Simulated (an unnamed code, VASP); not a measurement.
# BN in two plane-wave programs, part 2 of 2

Wanted: the spread between two codes on one cell, functional and k mesh. The cell is taken from a series of runs on this material, whose earlier steps may have relaxed, scaled, displaced or heated it; both programs get it as it stands.

VASP 6.6.1 and the unnamed code.

So far: Set-up; VASP: zone-centre phonons, LDA.

## 3. The unnamed code: zone-centre phonons, LDA

Level of this step: the unnamed code beside VASP: Kohn-Sham DFT, plane waves, LDA (unnamed code).

Unnamed-code runs on norm-conserving files, of PseudoDojo where its log says so.

The same cell, functional (in two slightly different forms) and mesh now go to the unnamed code, which takes its cutoff from its data sets.

input.yaml reads:

```yaml
crystal:
  lattice:
    - [1.243849516, 0.7181368531, 3.217310713]
    - [-1.243849516, 0.7181368531, 3.217310713]
    - [0.0, -1.4362737057, 3.2173107131]
  atoms:
    - { symbol: B, position: [0.0002560226, 0.0002560226, 0.0002560226] }
    - { symbol: "N", position: [0.6673109774, 0.6673109774, 0.6673109774] }
kpoints:
  mp_grid: { grid: [9, 9, 9] }
hamiltonian:
  xc: lda
  pseudopotentials: { kind: nc, accuracy: standard }
scf:
  occupations: { method: fixed }
output:
  eigenvalues: true
phonons:
  method: dfpt
  dielectric: true
  rigid_motions: translations
```

The run is started by

```console
> dft run input.yaml --threads 4 --pin off --max-ram 8192MiB --backend cpu --events-out ev --progress --plain --runs-dir out
```

The program printed:

```text
Engine: dft, aarch64-unknown-linux-gnu
Pseudopotentials: kind: nc
Pseudopotential: B, nc, valence charge 3, recommended cutoff 1034.032677 eV (normal), B.nc.paw (PseudoDojo's, or run here from an input of PseudoDojo's; its table is named by hamiltonian.pseudopotentials.accuracy)
Pseudopotential: N, nc, valence charge 5, recommended cutoff 1142.878222 eV (normal), N.nc.paw (PseudoDojo's, or run here from an input of PseudoDojo's; its table is named by hamiltonian.pseudopotentials.accuracy)
Functional definition: SPW92
  exchange = slater_x
  correlation = pw_c
Crystal: 2 atoms, lattice volume = 17.243 Å³
Basis set: ecut = 1142.878222 eV, 1505 PW (Γ), exchange–correlation on 80×80×80 points (8 copies of the dense FFT grid, shifted against one another)
Bands: 8, of which v1, the nominal top of the filled ones, is band 4 counted from 1 (3 counted from 0)
Symmetry: 6 space group operations
k-points: 205 of 729 (irreducible under 2 space group operations, time reversal used)
Non-local potential: B, projectors of the file, l = 0: 2, l = 1: 2
Non-local potential: N, projectors of the file, l = 0: 2, l = 1: 2
Initial density: superposition of atomic densities (chi_scale 0.1, normalization cell, long waves kept (reshape's long-wave potential 0.01 eV rms))
Initial wavefunctions: pseudopotential atomic-orbital guess
Functional: x = slater, c = lda
SCF iter   1: F=—  HF=-366.760180 eV  |F-HF|=—  |Δ(HF+E_count)|=         —  Δρ=1.58e-1  dr2=4.11e0  ethr=3.10e-3  ⟨swp⟩=6.1  Hψ=11958  notcnv=0  defer=399
preconditioner: auto → none  [insulator: Δε(μ)=5.726 eV  Ē_g=20.006 eV  n_scr=2 (ndim 8)  ℏωp=25.3 eV  f_vac=0.000  ε∞_Penn≈2.6]
SCF iter   2: F=—  HF=-365.374175 eV  |F-HF|=—  |Δ(HF+E_count)|=    1.39e0  Δρ=7.00e-2  dr2=4.66e-1  ethr=3.10e-3  ⟨swp⟩=3.0  Hψ=5184  notcnv=0  defer=405
SCF iter   3: F=—  HF=-365.231564 eV  |F-HF|=—  |Δ(HF+E_count)|=   1.43e-1  Δρ=2.23e-2  dr2=5.14e-2  ethr=3.10e-3  ⟨swp⟩=3.1  Hψ=3563  notcnv=0  defer=402
SCF iter   4: F=—  HF=-365.216614 eV  |F-HF|=—  |Δ(HF+E_count)|=   1.50e-2  Δρ=8.18e-3  dr2=6.38e-3  ethr=6.42e-4  ⟨swp⟩=1.8  Hψ=2679  notcnv=0  defer=405
SCF iter   5: F=—  HF=-365.214826 eV  |F-HF|=—  |Δ(HF+E_count)|=   1.79e-3  Δρ=1.15e-3  dr2=1.38e-4  ethr=7.98e-5  ⟨swp⟩=3.4  Hψ=2980  notcnv=0  defer=405
SCF iter   6: F=—  HF=-365.214791 eV  |F-HF|=—  |Δ(HF+E_count)|=   3.47e-5  Δρ=1.26e-4  dr2=1.66e-6  ethr=1.72e-6  ⟨swp⟩=2.2  Hψ=2389  notcnv=0  defer=405
SCF iter   7: F=—  HF=-365.214791 eV  |F-HF|=—  |Δ(HF+E_count)|=   2.35e-7  Δρ=7.10e-6  dr2=2.97e-9  ethr=2.08e-8  ⟨swp⟩=2.5  Hψ=2471  notcnv=0  defer=192
SCF iter   8: F=—  HF=-365.214792 eV  |F-HF|=—  |Δ(HF+E_count)|=   2.97e-7  Δρ=9.58e-7  dr2=5.24e-11  ethr=1.25e-12  ⟨swp⟩=9.8  Hψ=11693  notcnv=0
SCF iter   9: F=-365.214792 eV  HF=-365.214792 eV  |F-HF|=3.64e-12  |Δ(HF+E_count)|=  1.32e-11  Δρ=2.01e-7  dr2=5.26e-12  ethr=1.00e-12  ⟨swp⟩=5.0  Hψ=7715  notcnv=0
SCF 1 converged in 9 iterations: F = -365.214792 eV  dr2 = 5.26e-12
NSCF: frozen V_eff on 10 k-points
DFPT response loops at Γ: preconditioner auto → none (the input reference at scf.mixing.eps_inf says where Resta's filter doesn't serve); β = 0.50; Broyden in place of MSR1
── the response to a field inside a basis, on 10×10×10 k-points: an SCF that follows is theirs, and a resumed run solves both again ──
Bands: 5, of which v1, the nominal top of the filled ones, is band 4 counted from 1 (3 counted from 0)
k-points: 110 of 1000 (time reversal used)
Initial density: handed on by an earlier stage of this run
Initial wavefunctions: pseudopotential atomic-orbital guess (no wavefunctions were taken with the density)
Eigensolver: Dense (110 Hₖ)
SCF iter   1: F=—  HF=-365.214256 eV  |F-HF|=—  |Δ(HF+E_count)|=         —  Δρ=6.09e-5  dr2=7.76e-8  ethr=1.00e-1
preconditioner: auto → none  [insulator: Δε(μ)=4.045 eV  Ē_g=13.649 eV  n_scr=2 (ndim 8)  ℏωp=25.3 eV  f_vac=0.000  ε∞_Penn≈4.4]
SCF iter   2: F=-365.214256 eV  HF=-365.214256 eV  |F-HF|=3.36e-8  |Δ(HF+E_count)|=   9.82e-8  Δρ=3.08e-5  dr2=1.86e-8  ethr=9.70e-10
SCF 1 converged in 2 iterations: F = -365.214256 eV  dr2 = 1.86e-8
DFPT response loops at Γ: mixed as the last ones told, above
SCF converged after 9 iterations
Free energy (F): -365.214792 eV
Harris-Foulkes:  -365.214792 eV  (|F-HF|=3.64e-12)
Internal energy: -365.214792 eV  (E = F + TS)
E sigma→0 (E₀):  -365.214792 eV
Fermi energy:    4.857132 eV
--- Per-component energies (eV) ---
  E_band       = -17.709426
  E_kinetic    = 257.008393
  E_local      = -318.680372  (includes V_loc(G=0)·N_el)
  E_nonlocal   = -32.052506
  E_hartree    = 104.874340
  E_xc         = -117.490674
  E_vxc        = -133.733627  (∫ρ·V_xc dr)
  E_ewald      = -258.873971
  E_smearing   = -0.000000  (= −TS)
  E_closure    = 0.000000  (closes the sum)
  Σ components = -365.214792   (vs F -365.214792, Δ=0.00e0)
--- Band table (eV; the first three rows and the last of 205) ---
  k-point 0: bands = ["-12.8361", "0.8602", "3.6084", "3.6084", "10.0933", "16.7144", "16.7144", "18.1069"]
  k-point 1: bands = ["-12.5856", "1.1140", "2.6454", "3.1610", "10.5855", "16.5982", "17.2937", "17.7586"]
  k-point 2: bands = ["-11.8591", "0.4325", "1.8705", "2.2095", "11.7900", "15.2238", "16.5434", "20.4221"]
  k-point 204: bands = ["-12.2105", "-1.3088", "2.6357", "3.1289", "15.0699", "16.3811", "17.6592", "18.5434"]
--- Phonons (Γ-DFPT): 4 representative perturbations + reference, on 205 of 729 k-points (Σ response iterations 12) ---
  k mesh reduced under 2 symmetry operations, with k and −k counted as one. Each operation leaves every solved perturbation unchanged. A smaller set is not considered because the run solves the response to a homogeneous field
  ASR residual: 1.609e-4 → 0.000e0 eV/Å²; symmetrization residual: 4.779e-7 eV/Å²
  ASR residual per site (eV/Å²): 2.27e-5 1.61e-4
  Γ frequencies (cm⁻¹): 0.00 0.00 0.00 762.41 1390.34 1390.34
  ε∞ (high-frequency dielectric tensor):
        4.907112     0.000000     0.000000
        0.000000     4.907112    -0.000000
        0.000000    -0.000000     2.822484
  ε⁰ (static dielectric tensor: ions relaxed, cell fixed):
        6.647823    -0.000000    -0.000000
       -0.000000     6.647823    -0.000000
       -0.000000    -0.000000     3.301261
  ε⁰ − ε∞ (ionic part):
        1.740711    -0.000000    -0.000000
       -0.000000     1.740711    -0.000000
       -0.000000    -0.000000     0.478777
  softest optical mode at Γ: 762.41 cm⁻¹; the repairs (sum rule, projections) moved no ω² at Γ by more than (1.79 cm⁻¹)²
  Born effective charges Z* (e; rows j = field, columns β = displacement):
    site 0:
         2.68222   -0.00000    0.00000
         0.00000    2.68222   -0.00000
        -0.00000   -0.00000    0.77137
    site 1:
        -2.68222    0.00000    0.00000
         0.00000   -2.68222    0.00000
         0.00000    0.00000   -0.77137
  Z* charge neutrality: 2.290e-4 e pre-enforcement
  solved inside a basis spanned on kpoints, on 10×10×10 k-points, its susceptibility summed on 14×14×14: ε∞ is read to err by 1.3e-2, Z* by 9.4e-3 e (field_mesh: kpoints solves on kpoints); Z* is corrected for what the basis lacks
  optical modes at Γ without the LO–TO term, one row a degenerate level:
      ω (cm⁻¹)  modes    IR ((D/Å)²/amu)
        762.41      1             2.2499
       1390.34      2            54.4076
  optical modes at Γ + LO–TO along q̂ = [1.0000, 0.0000, 0.0000]:
      ω (cm⁻¹)  modes    IR ((D/Å)²/amu)
        762.41      1             2.2499
       1390.34      1            27.2038
       1618.26      1            27.2038
  optical modes at Γ + LO–TO along q̂ = [0.0000, 1.0000, 0.0000]:
      ω (cm⁻¹)  modes    IR ((D/Å)²/amu)
        762.41      1             2.2499
       1390.34      1            27.2038
       1618.26      1            27.2038
  optical modes at Γ + LO–TO along q̂ = [0.0000, 0.0000, 1.0000]:
      ω (cm⁻¹)  modes    IR ((D/Å)²/amu)
        824.54      1             2.2499
       1390.34      2            54.4076
```

The job ended after 20 s (4 threads of Arm Neoverse V2, shared host).

## 4. Comparison

Known differences besides the potentials themselves: the two LDA forms differ slightly; fixed occupations in the unnamed code, narrow Gaussian smearing in VASP; VASP's response is taken on the typed mesh, the unnamed code refines its own for the field response alone; the cutoff is 1142.88 eV in the unnamed code and 600 eV in VASP; VASP's log shows a relativistic correction to its local exchange, the unnamed code's none. Total energies have different zeros and are not compared.

The two programs side by side:

```tsv
quantity	unnamed code	VASP	difference
ε∞ xx	4.91	4.97	-1.24 %
ε∞ yy	4.91	4.97	-1.24 %
ε∞ zz	2.82	2.84	-0.65 %
Born charge of B1 (mean of the diagonal) (e)	2.05	2.05	0.00
Born charge of N2 (mean of the diagonal) (e)	-2.05	-2.05	0.00
optical mode 1 (cm⁻¹)	762.4	757.0	+0.71 %
optical mode 2 to 3 (cm⁻¹)	1390.3	1386.5	+0.28 %
```

Modes are paired by rising frequency, not by their patterns, so a pair may set unlike modes beside each other; they are those without the splitting of longitudinal modes.

## 5. Outcome

```
r.m.s. difference of the optical zone-centre modes, each program's sorted by frequency (zone-centre phonons, LDA) : 4.4 cm⁻¹
difference in ε∞ xx (zone-centre phonons, LDA)                                                                    : -1.2 %
```

**Reading.** The r.m.s. difference of the optical zone-centre modes, each program's sorted by frequency is 4.4 cm⁻¹ (zone-centre phonons, LDA). Among the rows given in per cent, the largest difference of the zone-centre phonons, LDA pair is in ε∞ xx, -1.2 %. How closely two codes agree says nothing of how well the functional describes the real material.

[Lines on the potential files, build, host, timing and source positions are cut from VASP's logs without a mark.]

[Logs are printed without paths, hosts, clocks, repeated set-up lines and the standing remarks that a program may print on its own settings, such as how far it seeks lower states.]

[Hosts, paths, dates, database ids (printed as entryN), source tags and the programs' standing remarks are cut or masked in the printed files.]

[VASP runs that did not converge can be left out without a line of their own.]
